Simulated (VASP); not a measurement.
# KMgH3 (Pm-3m) in VASP: single point with r2SCAN

Aim: the single point of KMgH3 with r2SCAN.

All numbers are computed with VASP 6.6.1; they aren't measurements. Logs are shortened: lines on timing, memory, paths and dates and some standing lists are left out, and cuts for length are marked.

### Step 1. The structure

The structure is cubic, space group Pm-3m (No. 221). The conventional cell has a = 4.025 Å, b = 4.025 Å, c = 4.025 Å, α = 90.00°, β = 90.00°, γ = 90.00°. Around K (site symmetry m-3m) lie 12 H at 2.85 Å. Mg (site symmetry m-3m) has 6 H at 2.01 Å as nearest neighbours. Around H (site symmetry 4/mmm) lie 2 Mg at 2.01 Å.

### Step 2. Single point, r2SCAN

POSCAR

```
KMgH3
1.0
    4.0250000000      0.0000000000      0.0000000000
    0.0000000000      4.0250000000      0.0000000000
    0.0000000000      0.0000000000      4.0250000000
K Mg H
1 1 3
Direct
    0.0000000000      0.0000000000      0.0000000000
    0.5000000000      0.5000000000      0.5000000000
    0.0000000000      0.5000000000      0.5000000000
    0.5000000000      0.0000000000      0.5000000000
    0.5000000000      0.5000000000      0.0000000000
```

INCAR.step1

```
SYSTEM = KMgH3
PREC = Accurate
ENCUT = 520
ISMEAR = 0
SIGMA = 0.05
LREAL = .FALSE.
LASPH = .TRUE.
NELM = 60
NBANDS = 15
GGA = PE
ALGO = Normal
EDIFF = 1E-4
LWAVE = .TRUE.
LCHARG = .FALSE.
```

INCAR.step2

```
SYSTEM = KMgH3
PREC = Accurate
ENCUT = 520
EDIFF = 1E-7
ISMEAR = 0
SIGMA = 0.05
LREAL = .FALSE.
LASPH = .TRUE.
NELM = 60
ALGO = Normal
ISIF = 2
LWAVE = .FALSE.
LCHARG = .TRUE.
METAGGA = R2SCAN
LMIXTAU = .TRUE.
LELF = .TRUE.
LVHAR = .TRUE.
NBANDS = 15
ISTART = 1
```

KPOINTS

```
regular mesh
0
G
  6 6 6
  0 0 0
```

Potentials or basis: VASP PAW PBE potentials, release 64 (K_sv, Mg, H).

The run is started by

```
$ cat potpaw_PBE.64/K_sv/POTCAR potpaw_PBE.64/Mg/POTCAR potpaw_PBE.64/H/POTCAR > POTCAR
$ cp INCAR.step1 INCAR
$ mpirun -np 1 vasp_std > vasp.out
$ cp INCAR.step2 INCAR
$ mpirun -np 1 vasp_std > vasp.out
```

OUTCAR:

```text
SYSTEM = KMgH3
   PREC = Accurate
   ENCUT = 520
   EDIFF = 1E-7
   ISMEAR = 0
   LREAL = .FALSE.
   LASPH = .TRUE.
   NELM = 60
   ISIF = 2
   METAGGA = R2SCAN
   ISTART = 1

 ion  position               nearest neighbor table
   1  0.000  0.000  0.000-   2 3.49   2 3.49   2 3.49   2 3.49   2 3.49   2 3.49   2 3.49   2 3.49

   2  0.500  0.500  0.500-   3 2.01   4 2.01   5 2.01   5 2.01   4 2.01   3 2.01   1 3.49   1 3.49
                             1 3.49   1 3.49   1 3.49   1 3.49   1 3.49   1 3.49
   3  0.000  0.500  0.500-   2 2.01   2 2.01
   4  0.500  0.000  0.500-   2 2.01   2 2.01
   5  0.500  0.500  0.000-   2 2.01   2 2.01

  LATTYP: Found a simple cubic cell.
 ALAT       =     4.0250000000

  Lattice vectors:

 A1 = (   4.0250000000,   0.0000000000,   0.0000000000)
 A2 = (   0.0000000000,   4.0250000000,   0.0000000000)
 A3 = (   0.0000000000,   0.0000000000,   4.0250000000)

Analysis of symmetry for initial positions (statically):
=====================================================================
 Subroutine PRICEL returns:
 Original cell was already a primitive cell.

 Routine SETGRP: Setting up the symmetry group for a
 simple cubic supercell.

 Subroutine GETGRP returns: Found 48 space group operations
 (whereof 48 operations were pure point group operations)
 out of a pool of 48 trial point group operations.

The static configuration has the point symmetry O_h .

Analysis of symmetry for dynamics (positions and initial velocities):
=====================================================================
 Subroutine PRICEL returns:
 Original cell was already a primitive cell.

 Routine SETGRP: Setting up the symmetry group for a
 simple cubic supercell.

 Subroutine GETGRP returns: Found 48 space group operations
 (whereof 48 operations were pure point group operations)
 out of a pool of 48 trial point group operations.

The dynamic configuration has the point symmetry O_h .

 Subroutine INISYM returns: Found 48 space group operations
 (whereof 48 operations are pure point group operations),
 and found     1 'primitive' translations

----------------------------------------------------------------------------------------

                                     Primitive cell

  volume of cell :      65.2075

  direct lattice vectors                    reciprocal lattice vectors
     4.025000000  0.000000000  0.000000000     0.248447205  0.000000000  0.000000000
     0.000000000  4.025000000  0.000000000     0.000000000  0.248447205  0.000000000
     0.000000000  0.000000000  4.025000000     0.000000000  0.000000000  0.248447205

  length of vectors
     4.025000000  4.025000000  4.025000000     0.248447205  0.248447205  0.248447205

  position of ions in fractional coordinates (direct lattice)
     0.000000000  0.000000000  0.000000000
     0.500000000  0.500000000  0.500000000
     0.000000000  0.500000000  0.500000000
     0.500000000  0.000000000  0.500000000
     0.500000000  0.500000000  0.000000000

  ion indices of the primitive-cell ions
   primitive index   ion index
                 1           1
                 2           2
                 3           3
                 4           4
                 5           5

----------------------------------------------------------------------------------------

 KPOINTS: regular mesh

Automatic generation of k-mesh.
 Grid dimensions read from file:
 generate k-points for:    6    6    6

 Generating k-lattice:

  Cartesian coordinates                     Fractional coordinates (reciprocal lattice)
     0.041407867  0.000000000  0.000000000     0.166666667  0.000000000  0.000000000
     0.000000000  0.041407867  0.000000000     0.000000000  0.166666667  0.000000000
     0.000000000  0.000000000  0.041407867     0.000000000  0.000000000  0.166666667

  Length of vectors
     0.041407867  0.041407867  0.041407867

  Shift w.r.t. Gamma in fractional coordinates (k-lattice)
     0.000000000  0.000000000  0.000000000

 Subroutine IBZKPT returns following result:
 ===========================================

 Found     20 irreducible k-points:

 Following reciprocal coordinates:
            Coordinates               Weight
  0.000000  0.000000  0.000000      1.000000
  0.166667  0.000000  0.000000      6.000000
  0.333333  0.000000  0.000000      6.000000
  0.500000  0.000000  0.000000      3.000000
  0.166667  0.166667  0.000000     12.000000
  0.333333  0.166667  0.000000     24.000000
[... 12 lines left out ...]
  0.500000  0.500000  0.333333      6.000000
  0.500000  0.500000  0.500000      1.000000
   k-points           NKPTS =     20   k-points in BZ     NKDIM =     20   number of bands    NBANDS=     15
   number of dos      NEDOS =    301   number of ions     NIONS =      5
   total plane-waves  NPLWV =  27000
   dimension x,y,z NGX =    30 NGY =   30 NGZ =   30
   dimension x,y,z NGXF=    60 NGYF=   60 NGZF=   60
   ions per type =               1   1   3
   NGX,Y,Z   is equivalent  to a cutoff of  12.39, 12.39, 12.39 a.u.
   NGXF,Y,Z  is equivalent  to a cutoff of  24.78, 24.78, 24.78 a.u.
 SYSTEM =  KMgH3
   PREC   = accura    normal or accurate (medium, high low for compatibility)
   ISTART =      1    job   : 0-new  1-cont  2-samecut
   ICHARG =      0    charge: 1-file 2-atom 10-const
   ISPIN  =      1    spin polarized calculation?
   LNONCOLLINEAR =      F non collinear calculations
   LSORBIT =      F    spin-orbit coupling
   LASPH  =      T    aspherical Exc in radial PAW
   ENCUT  =  520.0 eV  38.22 Ry    6.18 a.u.   7.48  7.48  7.48*2*pi/ulx,y,z
   NELM   =     60;   NELMIN=  2; NELMDL=  0     # of ELM steps
   EDIFF  = 0.1E-06   stopping-criterion for ELM
   LREAL  =      F    real-space projection
   EDIFFG = 0.1E-05   stopping-criterion for IOM
   NSW    =      0    number of steps for IOM
   IBRION =     -1    ionic relax: 0-MD 1-quasi-New 2-CG
   NFREE  =      0    steps in history (QN), initial steepest desc. (CG)
   ISIF   =      2    stress and relaxation
   ISYM   =      2    0-nonsym 1-usesym 2-fastsym
   POTIM  = 0.5000    time-step for ionic-motion
   TEBEG  =    0.0;   TEEND  =   0.0 temperature during run
   PSTRESS=    0.0 pullay stress
   NELECT =      14.0000    total number of electrons
   NUPDOWN=      -1.0000    fix difference up-down
   EMIN   =  10.00;   EMAX   =-10.00  energy-range for DOS
   EFERMI =   0.00;   METHOD = LEGACY
   ISMEAR =     0;   SIGMA  =   0.05  broadening in eV -4-tet -1-fermi 0-gaus
   EFERMI_NEDOS =   21; number of points for ismear=-14 and -15
   IALGO  =     38    algorithm
   IMIX   =      4    mixing-type and parameters
     AMIX     =   0.40;   BMIX     =  1.00
     AMIX_MAG =   1.60;   BMIX_MAG =  1.00
  volume/ion in A,a.u.               =      13.04        88.01
  Fermi-wavevector in a.u.,A,eV,Ry     =   0.980283  1.852467 13.074593  0.960955
  Thomas-Fermi vector in A             =   2.111202
   LORBIT       =      0    0 simple, 1 ext, 2 COOP (PROOUT), +10 PAW based schemes
   METAGGA = R2SCAN    functional components
   LHFCALC =     F    Hartree Fock is set to
   AEXX    =    0.0000 exact exchange contribution
   IVDW    =     0    specifies the selected vdW correction
   LEPSILON=     F    determine dielectric tensor
   LRPA    =     F    only Hartree local field effects (RPA)
 non-spin polarized calculation
 Gauss-broadening in eV      SIGMA  =   0.05
  energy-cutoff  :      520.00
  volume of cell :       65.21
 maximum number of plane-waves:      1791
 NGX is ok and might be reduce to    30
   NGX = 15   NGY = 15   NGZ = 15

 number of electron      13.9999997 magnetization

 Free energy of the ion-electron system (eV)
  ---------------------------------------------------
  ext. energy  EPLUGINS =         0.00000000
  ---------------------------------------------------
  free energy    TOTEN  =       -22.32134041 eV

  energy without entropy =      -22.32134041  energy(sigma->0) =      -22.32134041

 E-fermi :  -0.2654     XC(G=0):  -8.7037

 val. band max:       -0.5571485880   @ k =   0.5000   0.0000   0.0000
 cond. band min:       2.5197651429   @ k =   0.5000   0.5000   0.5000
 fundamental gap:      3.0769137309
 Fermi energy:        -0.2654018559

 k-point     1 :       0.0000    0.0000    0.0000
  band No.  band energies     occupation
      1     -30.6746      2.00000
      2     -13.3637      2.00000
      3     -13.3637      2.00000
      4     -13.3637      2.00000
      5      -6.0144      2.00000
      6      -0.9845      2.00000
      7      -0.9845      2.00000
      8       5.9224      0.00000
      9       5.9224      0.00000
     10       5.9224      0.00000
     11       8.2951      0.00000
     12       8.2951      0.00000
     13       9.3469      0.00000
     14       9.3469      0.00000
     15       9.3469      0.00000

 k-point     2 :       0.1667    0.0000    0.0000
  band No.  band energies     occupation
      1     -30.6717      2.00000
      2     -13.4246      2.00000
      3     -13.3588      2.00000
      4     -13.3588      2.00000
      5      -5.7504      2.00000
      6      -1.4051      2.00000
      7      -0.8880      2.00000
      8       5.8233      0.00000
      9       5.8233      0.00000
     10       6.1054      0.00000
     11       7.5682      0.00000
     12       8.5766      0.00000
     13       9.3230      0.00000
     14       9.3230      0.00000
     15       9.4532      0.00000
[... 293 lines left out ...]
      3     -13.5047      2.00000
      4     -13.4517      2.00000
      5      -2.8470      2.00000
      6      -2.5842      2.00000
      7      -2.5842      2.00000
      8       3.1847      0.00000
      9       5.1051      0.00000
     10       6.0000      0.00000
     11       6.0000      0.00000
     12      10.3888      0.00000
     13      10.4069      0.00000
     14      10.4069      0.00000
     15      10.8642      0.00000

 k-point    20 :       0.5000    0.5000    0.5000
  band No.  band energies     occupation
      1     -30.6420      2.00000
      2     -13.4928      2.00000
      3     -13.4928      2.00000
      4     -13.4928      2.00000
      5      -2.6215      2.00000
      6      -2.6215      2.00000
      7      -2.6215      2.00000
      8       2.5198      0.00000
      9       5.7787      0.00000
     10       5.7787      0.00000
     11       5.7787      0.00000
     12      10.5083      0.00000
     13      10.5083      0.00000
     14      10.5083      0.00000
     15      10.9157      0.00000

------------------------ aborting loop because EDIFF is reached ----------------------------------------

  FORCE on cell =-STRESS in cart. coord.  units (eV):
  Direction    XX          YY          ZZ          XY          YZ          ZX
  --------------------------------------------------------------------------------------
  -------------------------------------------------------------------------------------
  Total       -0.4375956     -0.4375956     -0.4375956      0.0000000     -0.0000000      0.0000000
  in kB      -10.7519161    -10.7519161    -10.7519161      0.0000000     -0.0000000      0.0000000
  external PRESSURE =     -10.7519161 kB  Pullay stress =       0.0000000 kB

 VOLUME and BASIS-vectors are now :
 -----------------------------------------------------------------------------
  energy-cutoff  :      520.00
  volume of cell :       65.21
      direct lattice vectors                 reciprocal lattice vectors
     4.025000000  0.000000000  0.000000000     0.248447205  0.000000000  0.000000000
     0.000000000  4.025000000  0.000000000     0.000000000  0.248447205  0.000000000
     0.000000000  0.000000000  4.025000000     0.000000000  0.000000000  0.248447205

 POSITION                                       TOTAL-FORCE (eV/Angst)
 -----------------------------------------------------------------------------------
      0.00000      0.00000      0.00000         0.000000      0.000000      0.000000
      2.01250      2.01250      2.01250         0.000000      0.000000      0.000000
      0.00000      2.01250      2.01250         0.000000      0.000000      0.000000
      2.01250      0.00000      2.01250         0.000000      0.000000      0.000000
      2.01250      2.01250      0.00000         0.000000      0.000000      0.000000
 -----------------------------------------------------------------------------------
    total drift:                                0.000000      0.000000     -0.000000

  FREE ENERGIE OF THE ION-ELECTRON SYSTEM (eV)
  ---------------------------------------------------
  free  energy   TOTEN  =       -22.3213404061 eV

  energy  without entropy=      -22.3213404061  energy(sigma->0) =      -22.32134041
```

Run time: 74 s. Hardware: 1 thread of Intel Xeon Platinum 8375C at 2.90GHz (Ice Lake), shared host; peak memory 0.18 GiB.

What came out:

```
Free energy            : -22.3213 eV
Pressure               : -1.1 GPa
Band gap on the k mesh : 3.08 eV, indirect (least direct gap 5.14 eV)
```

Caveat: the PAW data sets were made with another functional, which shifts forces and pressure a little. r2SCAN opens gaps a little over a GGA but as a rule still falls short of measured ones.
